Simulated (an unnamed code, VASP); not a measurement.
# HfS2 in two plane-wave programs, part 2 of 2

One calculation is typed for both programs; each brings its own data sets. How far apart do they land? Of the first pair: The structure shown is the start of the unnamed-code relaxation below; VASP solves that cell, so the two are compared at the walk's first step.

VASP 6.6.1 and the unnamed code.

So far: The starting structure; the unnamed code: relaxation, RPBE; VASP: single point, RPBE, start cell, pair 1.

**4. Side by side**

Known differences besides the potentials themselves: the unnamed code cuts the interaction across the vacuum, VASP repeats the sheet with a dipole correction (LDIPOL); the data sets hold 38 valence electrons in the unnamed code (on its default PAW (the set named soft_2) files) and 22 in VASP; the cutoff is 420 eV in the unnamed code and 400 eV in VASP; the unnamed code makes its cores anew for this functional, VASP keeps those of its PBE data sets. Total energies have different zeros and are not compared.

Forces (eV/Å; atoms numbered as in POSCAR):

```
atom       unnamed x, y, z          VASP x, y, z
 Hf1  0.000, 0.000, -0.036  0.000, 0.000, -0.036
  S2   0.000, 0.000, 0.726   0.000, 0.000, 0.658
  S3  0.000, 0.000, -0.690  0.000, 0.000, -0.621
```

The forces differ by 32 meV/Å r.m.s., which is 10.8 % of the r.m.s. force of 0.302 eV/Å (both taken over all components). Where the cell holds vacuum, a pressure given here is an average over it and none of the material.

**5. What the set-up changes**

Further runs change the set-up of one program: the unnamed code's method, potentials or start, or VASP's data sets, cutoff or form of LDA. The table gives that difference for each run.

```
                                                       run  r.m.s. force difference (meV/Å)
                                                  as above                               32
VASP with the data sets Hf_sv and S and a cutoff of 520 eV                               26
```

**6. The unnamed code: relaxation, RPBE**

This run makes the geometry at which the two programs are then compared.

The structure compared here is the end of the unnamed-code relaxation.

This is the run of step 2 again, met here at its other cell.

**7. VASP: single point, RPBE, relaxed cell, pair 2**

The same cell, functional, mesh and smearing now go to VASP, with its own data sets.

INCAR reads:

```
SYSTEM = HfS2
PREC = Accurate
ENCUT = 400
EDIFF = 1E-06
NELM = 120
ISMEAR = -1
SIGMA = 0.05
LREAL = .FALSE.
ALGO = Normal
GGA = RP
NBANDS = 17
LASPH = .TRUE.
LORBIT = 11
LWAVE = .FALSE.
LCHARG = .FALSE.
ISIF = 2
LDIPOL = .TRUE.
IDIPOL = 3
DIPOL = 0.5 0.5 0.318
LVHAR = .TRUE.
GGA_COMPAT = .FALSE.
EFERMI = MIDGAP
NELMDL = -8
```

POSCAR reads:

```
HfS2
1.0
    3.6904243950      0.0000000030      0.0000000000
   -1.8452122001      3.1960012753      0.0000000000
    0.0000000000      0.0000000000     29.6108840094
Hf S
1 2
Direct
    0.0000000000      0.0000000000      0.3175244404
    0.6666666667      0.3333333333      0.3663300576
    0.3333333333      0.6666666667      0.2687188231
```

KPOINTS reads:

```
Automatic mesh
0
Gamma
7 7 1
0 0 0
```

PAW data sets: Hf_pv and S (PBE family, release 64).

Run with:

```bash
> mpirun -np 1 vasp_std
```

Numbers of over 12 decimals in the logs are rounded to 6 here.

The program printed:

```text
[banner, memory and clock lines left out]
running    1 mpi-ranks, on    1 nodes
[...]
[... a notice as in an earlier step ...]

 LDA part: xc-table for (Slater+PW92), standard interpolation
 POSCAR, INCAR and KPOINTS ok, starting setup
[...]
entering main loop
       N       E                     dE             d eps       ncg     rms          rms(c)
DAV:   1     0.104563977768E+03    0.10456E+03   -0.83156E+03   336   0.748E+02
DAV:   2    -0.897813253483E+01   -0.11354E+03   -0.11079E+03   362   0.156E+02
DAV:   3    -0.237090194570E+02   -0.14731E+02   -0.14688E+02   356   0.567E+01
DAV:   4    -0.239495124327E+02   -0.24049E+00   -0.23983E+00   416   0.923E+00
[...]
DAV:  24    -0.219902378195E+02   -0.23786E-05   -0.42868E-08   288   0.737E-04    0.106E-03
DAV:  25    -0.219902399683E+02   -0.21488E-05   -0.45687E-08   289   0.647E-04    0.218E-04
DAV:  26    -0.219902408543E+02   -0.88601E-06   -0.12271E-08   302   0.330E-04
   1 F= -.21990241E+02 E0= -.21990241E+02  d E =-.762724E-07
```

OUTCAR, selected parts (step 7):

```text
  Total       -0.2930910     -0.2930910     -0.1867015      0.0000000     -0.0000000     -0.0000000
  in kB       -1.3445547     -1.3445547     -0.8564928      0.0000000     -0.0000000     -0.0000000
  external PRESSURE =      -1.1818674 kB  Pullay stress =       0.0000000 kB

 POSITION                                       TOTAL-FORCE (eV/Angst)
 -----------------------------------------------------------------------------------
      0.00000      0.00000      9.40218        -0.000000      0.000000      0.000000
      1.84521      1.06533     10.84736         0.000000      0.000000     -0.055415
     -0.00000      2.13067      7.95700         0.000000     -0.000000      0.055415
 -----------------------------------------------------------------------------------
    total drift:                               -0.000000      0.000000      0.000025

  FREE ENERGIE OF THE ION-ELECTRON SYSTEM (eV)
  ---------------------------------------------------
  free  energy   TOTEN  =       -21.9902408543 eV

  energy  without entropy=      -21.9902407780  energy(sigma->0) =      -21.99024082

[... 1 part as in an earlier step ...]

[... 2 further parts left out ...]
[key lines of the parts left out:]
E-fermi :  -3.8539
```

**8. Comparison**

What differs besides the data sets and the points named for the pairs above, as far as they apply: the data sets hold 38 valence electrons in the unnamed code (on its default PAW (the set named soft_2) files) and 22 in VASP. Total energies have different zeros and are not compared.

Compared:

```
              quantity  unnamed  VASP  difference
gap on the k mesh (eV)   1.485  1.490      -0.006
```

Forces (eV/Å; atoms numbered as in POSCAR):

```
atom       unnamed x, y, z          VASP x, y, z
 Hf1   0.000, 0.000, 0.000   0.000, 0.000, 0.000
  S2   0.000, 0.000, 0.012  0.000, 0.000, -0.055
  S3  0.000, 0.000, -0.012   0.000, 0.000, 0.055
```

The forces differ by 32 meV/Å r.m.s., where the r.m.s. force is 0.006 eV/Å in the unnamed code and 0.026 eV/Å in VASP: the atoms lie near their places of rest in the unnamed code, so a percentage would say little (all taken over all components). A gap on the mesh is an upper bound, since the band edges may lie between its points; neither run holds spin-orbit coupling, which can move the band edges of a compound of Hf. Where the cell holds vacuum, a pressure given here is an average over it and none of the material.

**9. What came out**

```
r.m.s. force difference (single point, RPBE, start cell, pair 1)   : 11 % of the r.m.s. force
r.m.s. force difference (single point, RPBE, relaxed cell, pair 2) : 32 meV/Å
```

**Reading.** The r.m.s. force difference is 11 % of the r.m.s. force (single point, RPBE, start cell, pair 1), beyond the 3 % picked in this series as the mark of a large difference. The data sets hold unlike numbers of valence electrons (38 in the unnamed code and 22 in VASP), so part of the differences may come from the potentials. For single point, RPBE, start cell, pair 1, no further run moves any of the tabulated differences by more than a quarter of its size. What causes the difference of the single point, RPBE, relaxed cell, pair 2 pair stays open here. How closely two codes agree says nothing of how well the functional describes the real material.

[Lines on the potential files, build, host, timing and source positions are cut from VASP's logs without a mark.]

[Logs are printed without paths, hosts, clocks, repeated set-up lines and the standing remarks that a program may print on its own settings, such as how far it seeks lower states.]

[Hosts, paths, dates, database ids (printed as entryN), source tags and the programs' standing remarks are cut or masked in the printed files.]

[VASP runs that did not converge can be left out without a line of their own.]
